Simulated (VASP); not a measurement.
# CdPbS2 (P4/mmm) in VASP: single point with PBEsol

Aim: the single point of CdPbS2 with PBEsol.

Program: VASP 6.6.1. These are calculated values, not measurements. Logs are shortened: lines on timing, memory, paths and dates and some standing lists are left out, and cuts for length are marked.

## 1. The cell of the first run

Symmetry: P4/mmm, No. 123, tetragonal system. Conventional cell: a = 4.092 Å, b = 4.092 Å, c = 5.794 Å, α = 90.00°, β = 90.00°, γ = 90.00°. Within 3.8 Å of Cd (site symmetry 4/mmm) lie 6 S at 2.89 to 2.90 Å. Within 3.8 Å of Pb (site symmetry 4/mmm) lie 6 S at 2.89 to 2.90 Å. Within 3.8 Å of S (site symmetry 4/mmm) lie 4 Pb at 2.89 Å and 2 Cd at 2.90 Å. Within 3.8 Å of S (site symmetry 4/mmm) lie 4 Cd at 2.89 Å and 2 Pb at 2.90 Å.

## 2. Single point, PBEsol

File INCAR:

```
PREC = Accurate
ENCUT = 500
EDIFF = 1E-6
ISMEAR = -1
SIGMA = 0.1
LREAL = False
LASPH = True
NELM = 120
ALGO = Normal
ISIF = 2
LWAVE = False
LCHARG = True
GGA = PS
LELF = True
LVHAR = True
NBANDS = 27
GGA_COMPAT = False
```

File KPOINTS:

```
Automatic mesh
0
Gamma
  4 4 2
```

File POSCAR:

```
CdPbS2
1.0
    4.0915810000      0.0000000000      0.0000000000
    0.0000000000      4.0915810000      0.0000000000
    0.0000000000      0.0000000000      5.7944270000
Cd Pb S
1 1 2
Direct
    0.0000000000      0.0000000000      0.0000000000
    0.5000000000      0.5000000000      0.5000000000
    0.0000000000      0.0000000000      0.5000000000
    0.5000000000      0.5000000000      0.0000000000
```

Potentials or basis: VASP PAW PBE potentials, release 64 (Cd, Pb_d, S).

Launch:

```bash
$ cat potpaw_PBE.64/Cd/POTCAR potpaw_PBE.64/Pb_d/POTCAR potpaw_PBE.64/S/POTCAR > POTCAR
$ mpirun -np 1 vasp_std > vasp.out
```

OUTCAR:

```text
PREC = Accurate
   ENCUT = 500
   EDIFF = 1E-6
   ISMEAR = -1
   LREAL = False
   LASPH = True
   NELM = 120
   ISIF = 2
   GGA = PS

 ion  position               nearest neighbor table
   1  0.000  0.000  0.000-   4 2.89   4 2.89   4 2.89   4 2.89   3 2.90   3 2.90
   2  0.500  0.500  0.500-   3 2.89   3 2.89   3 2.89   3 2.89   4 2.90   4 2.90
   3  0.000  0.000  0.500-   2 2.89   2 2.89   2 2.89   2 2.89   1 2.90   1 2.90
   4  0.500  0.500  0.000-   1 2.89   1 2.89   1 2.89   1 2.89   2 2.90   2 2.90

  LATTYP: Found a simple tetragonal cell.
 ALAT       =     4.0915810000
 C/A-ratio  =     1.4161828887

  Lattice vectors:

 A1 = (   4.0915810000,   0.0000000000,   0.0000000000)
 A2 = (   0.0000000000,   4.0915810000,   0.0000000000)
 A3 = (   0.0000000000,   0.0000000000,   5.7944270000)

Analysis of symmetry for initial positions (statically):
=====================================================================
 Subroutine PRICEL returns:
 Original cell was already a primitive cell.

 Routine SETGRP: Setting up the symmetry group for a
 simple tetragonal supercell.

 Subroutine GETGRP returns: Found 16 space group operations
 (whereof 16 operations were pure point group operations)
 out of a pool of 16 trial point group operations.

The static configuration has the point symmetry D_4h.

Analysis of symmetry for dynamics (positions and initial velocities):
=====================================================================
 Subroutine PRICEL returns:
 Original cell was already a primitive cell.

 Routine SETGRP: Setting up the symmetry group for a
 simple tetragonal supercell.

 Subroutine GETGRP returns: Found 16 space group operations
 (whereof 16 operations were pure point group operations)
 out of a pool of 16 trial point group operations.

The dynamic configuration has the point symmetry D_4h.

 Subroutine INISYM returns: Found 16 space group operations
 (whereof 16 operations are pure point group operations),
 and found     1 'primitive' translations

----------------------------------------------------------------------------------------

                                     Primitive cell

  volume of cell :      97.0047

  direct lattice vectors                    reciprocal lattice vectors
     4.091581000  0.000000000  0.000000000     0.244404302  0.000000000  0.000000000
     0.000000000  4.091581000  0.000000000     0.000000000  0.244404302  0.000000000
     0.000000000  0.000000000  5.794427000     0.000000000  0.000000000  0.172579618

  length of vectors
     4.091581000  4.091581000  5.794427000     0.244404302  0.244404302  0.172579618

  position of ions in fractional coordinates (direct lattice)
     0.000000000  0.000000000  0.000000000
     0.500000000  0.500000000  0.500000000
     0.000000000  0.000000000  0.500000000
     0.500000000  0.500000000  0.000000000

  ion indices of the primitive-cell ions
   primitive index   ion index
                 1           1
                 2           2
                 3           3
                 4           4

----------------------------------------------------------------------------------------

 KPOINTS: Automatic mesh

Automatic generation of k-mesh.
 Grid dimensions read from file:
 generate k-points for:    4    4    2

 Generating k-lattice:

  Cartesian coordinates                     Fractional coordinates (reciprocal lattice)
     0.061101076  0.000000000  0.000000000     0.250000000  0.000000000  0.000000000
     0.000000000  0.061101076  0.000000000     0.000000000  0.250000000  0.000000000
     0.000000000  0.000000000  0.086289809     0.000000000  0.000000000  0.500000000

  Length of vectors
     0.061101076  0.061101076  0.086289809

  Shift w.r.t. Gamma in fractional coordinates (k-lattice)
     0.000000000  0.000000000  0.000000000

 Subroutine IBZKPT returns following result:
 ===========================================

 Found     12 irreducible k-points:

 Following reciprocal coordinates:
            Coordinates               Weight
  0.000000  0.000000  0.000000      1.000000
  0.250000  0.000000  0.000000      4.000000
  0.500000  0.000000  0.000000      2.000000
  0.250000  0.250000  0.000000      4.000000
  0.500000  0.250000  0.000000      4.000000
  0.500000  0.500000  0.000000      1.000000
  0.000000  0.000000  0.500000      1.000000
  0.250000  0.000000  0.500000      4.000000
  0.500000  0.000000  0.500000      2.000000
  0.250000  0.250000  0.500000      4.000000
  0.500000  0.250000  0.500000      4.000000
  0.500000  0.500000  0.500000      1.000000
   k-points           NKPTS =     12   k-points in BZ     NKDIM =     12   number of bands    NBANDS=     27
   number of dos      NEDOS =    301   number of ions     NIONS =      4
   total plane-waves  NPLWV =  37800
   dimension x,y,z NGX =    30 NGY =   30 NGZ =   42
   dimension x,y,z NGXF=    60 NGYF=   60 NGZF=   84
   ions per type =               1   1   2
   NGX,Y,Z   is equivalent  to a cutoff of  12.19, 12.19, 12.05 a.u.
   NGXF,Y,Z  is equivalent  to a cutoff of  24.38, 24.38, 24.10 a.u.
 SYSTEM =  unknown system
   PREC   = accura    normal or accurate (medium, high low for compatibility)
   ISTART =      0    job   : 0-new  1-cont  2-samecut
   ICHARG =      2    charge: 1-file 2-atom 10-const
   ISPIN  =      1    spin polarized calculation?
   LNONCOLLINEAR =      F non collinear calculations
   LSORBIT =      F    spin-orbit coupling
   LASPH  =      T    aspherical Exc in radial PAW
   ENCUT  =  500.0 eV  36.75 Ry    6.06 a.u.   7.46  7.46 10.56*2*pi/ulx,y,z
   NELM   =    120;   NELMIN=  2; NELMDL= -5     # of ELM steps
   EDIFF  = 0.1E-05   stopping-criterion for ELM
   LREAL  =      F    real-space projection
   EDIFFG = 0.1E-04   stopping-criterion for IOM
   NSW    =      0    number of steps for IOM
   IBRION =     -1    ionic relax: 0-MD 1-quasi-New 2-CG
   NFREE  =      0    steps in history (QN), initial steepest desc. (CG)
   ISIF   =      2    stress and relaxation
   ISYM   =      2    0-nonsym 1-usesym 2-fastsym
   POTIM  = 0.5000    time-step for ionic-motion
   TEBEG  =    0.0;   TEEND  =   0.0 temperature during run
   PSTRESS=    0.0 pullay stress
   NELECT =      38.0000    total number of electrons
   NUPDOWN=      -1.0000    fix difference up-down
   EMIN   =  10.00;   EMAX   =-10.00  energy-range for DOS
   EFERMI =   0.00;   METHOD = LEGACY
   ISMEAR =    -1;   SIGMA  =   0.10  broadening in eV -4-tet -1-fermi 0-gaus
   EFERMI_NEDOS =   21; number of points for ismear=-14 and -15
   IALGO  =     38    algorithm
   IMIX   =      4    mixing-type and parameters
     AMIX     =   0.40;   BMIX     =  1.00
     AMIX_MAG =   1.60;   BMIX_MAG =  1.00
  volume/ion in A,a.u.               =      24.25       163.66
  Fermi-wavevector in a.u.,A,eV,Ry     =   1.197857  2.263622 19.522485  1.434862
  Thomas-Fermi vector in A             =   2.333761
   LORBIT       =      0    0 simple, 1 ext, 2 COOP (PROOUT), +10 PAW based schemes
   GGA     = PS    functional components
   LHFCALC =     F    Hartree Fock is set to
   AEXX    =    0.0000 exact exchange contribution
   IVDW    =     0    specifies the selected vdW correction
   LEPSILON=     F    determine dielectric tensor
   LRPA    =     F    only Hartree local field effects (RPA)
 non-spin polarized calculation
  energy-cutoff  :      500.00
  volume of cell :       97.00
 maximum number of plane-waves:      2486
 NGX is ok and might be reduce to    30
   NGX = 15   NGY = 15   NGZ = 21

 number of electron      37.9999981 magnetization

 Free energy of the ion-electron system (eV)
  ---------------------------------------------------
  ext. energy  EPLUGINS =         0.00000000
  ---------------------------------------------------
  free energy    TOTEN  =       -15.58684402 eV

  energy without entropy =      -15.58292940  energy(sigma->0) =      -15.58488671

 E-fermi :   4.5056     XC(G=0): -10.0101

 val. band max:        4.0385243353   @ k =   0.2500   0.2500   0.5000
 cond. band min:       4.8895108346   @ k =   0.5000   0.0000   0.5000
 fundamental gap:      0.8509864994
 Fermi energy:         4.5056451460

 k-point     1 :       0.0000    0.0000    0.0000
  band No.  band energies     occupation
      1     -12.4715      2.00000
      2     -12.3687      2.00000
      3     -12.3245      2.00000
      4     -12.3245      2.00000
      5     -12.3221      2.00000
      6      -9.1565      2.00000
[... 19 lines left out ...]
     26      11.7396      0.00000
     27      11.8583      0.00000

 k-point     2 :       0.2500    0.0000    0.0000
  band No.  band energies     occupation
      1     -12.4441      2.00000
      2     -12.3430      2.00000
      3     -12.3428      2.00000
      4     -12.3355      2.00000
      5     -12.3233      2.00000
      6      -8.8217      2.00000
[... 19 lines left out ...]
     26      11.1470      0.00000
     27      11.7864      0.00000

 k-point     3 :       0.5000    0.0000    0.0000
  band No.  band energies     occupation
      1     -12.4221      2.00000
      2     -12.3633      2.00000
      3     -12.3464      2.00000
      4     -12.3221      2.00000
      5     -12.3126      2.00000
      6      -8.2006      2.00000
[... 19 lines left out ...]
     26       9.9098      0.00000
     27      13.3157      0.00000

 k-point     4 :       0.2500    0.2500    0.0000
  band No.  band energies     occupation
      1     -12.4266      2.00000
      2     -12.3843      2.00000
      3     -12.3344      2.00000
      4     -12.3333      2.00000
      5     -12.3205      2.00000
      6      -8.4978      2.00000
[... 19 lines left out ...]
     26      10.9198      0.00000
     27      11.1697      0.00000
[... 156 lines left out ...]
      4     -12.3342      2.00000
      5     -12.3204      2.00000
      6      -8.1872      2.00000
[... 19 lines left out ...]
     26      10.0084      0.00000
     27      13.0178      0.00000

 k-point    11 :       0.5000    0.2500    0.5000
  band No.  band energies     occupation
      1     -12.4339      2.00000
      2     -12.3738      2.00000
      3     -12.3457      2.00000
      4     -12.3331      2.00000
      5     -12.2921      2.00000
      6      -7.8090      2.00000
[... 19 lines left out ...]
     26      10.4430      0.00000
     27      13.2141      0.00000

 k-point    12 :       0.5000    0.5000    0.5000
  band No.  band energies     occupation
      1     -12.4998      2.00000
      2     -12.3582      2.00000
      3     -12.3432      2.00000
      4     -12.3432      2.00000
      5     -12.2689      2.00000
      6      -7.7496      2.00000
[... 19 lines left out ...]
     26      10.1367      0.00000
     27      13.4171      0.00000

------------------------ aborting loop because EDIFF is reached ----------------------------------------

  FORCE on cell =-STRESS in cart. coord.  units (eV):
  Direction    XX          YY          ZZ          XY          YZ          ZX
  --------------------------------------------------------------------------------------
  -------------------------------------------------------------------------------------
  Total       -2.3505956     -2.3505956     -0.7540402      0.0000000     -0.0000000      0.0000000
  in kB      -38.8235901    -38.8235901    -12.4540988      0.0000000     -0.0000000      0.0000000
  external PRESSURE =     -30.0337597 kB  Pullay stress =       0.0000000 kB

 VOLUME and BASIS-vectors are now :
 -----------------------------------------------------------------------------
  energy-cutoff  :      500.00
  volume of cell :       97.00
      direct lattice vectors                 reciprocal lattice vectors
     4.091581000  0.000000000  0.000000000     0.244404302  0.000000000  0.000000000
     0.000000000  4.091581000  0.000000000     0.000000000  0.244404302  0.000000000
     0.000000000  0.000000000  5.794427000     0.000000000  0.000000000  0.172579618

 POSITION                                       TOTAL-FORCE (eV/Angst)
 -----------------------------------------------------------------------------------
      0.00000      0.00000      0.00000         0.000000      0.000000      0.000000
      2.04579      2.04579      2.89721         0.000000      0.000000      0.000000
      0.00000      0.00000      2.89721         0.000000      0.000000      0.000000
      2.04579      2.04579      0.00000         0.000000      0.000000      0.000000
 -----------------------------------------------------------------------------------
    total drift:                                0.000000      0.000000      0.000000

  FREE ENERGIE OF THE ION-ELECTRON SYSTEM (eV)
  ---------------------------------------------------
  free  energy   TOTEN  =       -15.5868440179 eV

  energy  without entropy=      -15.5829293967  energy(sigma->0) =      -15.58488671
```

It took 25 s on 1 thread of Intel Xeon 8481C, shared host; peak memory 0.2 GiB.

Results:

```yaml
Free_energy: -15.5868 eV
Pressure: -3.0 GPa
Band_gap_on_the_k_mesh: zero (bands 19 and 20 overlap by 1.48 eV)
```

Stress tensor (GPa, compression positive):
```
-3.88  0.00  0.00
 0.00 -3.88  0.00
 0.00  0.00 -1.25
```

Levels at points of the mesh, in eV from the Fermi level:
| k point | band 17 | band 18 | band 19 | band 20 | band 21 | band 22 |
| --- | --- | --- | --- | --- | --- | --- |
| (0.00, 0.00, 0.00) | -1.97 | -1.86 | -1.86 | -1.09 | 4.13 | 5.82 |
| (0.50, 0.00, 0.00) | -1.98 | -1.35 | -0.52 | 1.09 | 2.46 | 3.01 |
| (0.50, 0.50, 0.00) | -3.11 | -3.11 | -3.00 | -1.10 | 4.22 | 4.22 |
| (0.00, 0.00, 0.50) | -2.20 | -2.20 | -1.28 | 0.85 | 2.75 | 4.60 |
| (0.50, 0.00, 0.50) | -1.33 | -1.18 | 0.38 | 0.58 | 1.01 | 1.93 |
| (0.50, 0.50, 0.50) | -3.73 | -3.71 | -0.77 | 1.53 | 2.32 | 4.89 |

Caveat: the k points lie up to 0.54 Å⁻¹ apart, too coarse for converged energies and pressures of a metal; the PAW data sets were made with another functional, which shifts forces and pressure a little; spin-orbit coupling is left out, which moves the levels of the heavy elements.

The gap in the log of VASP goes by the Fermi energy; the results here count the filled bands.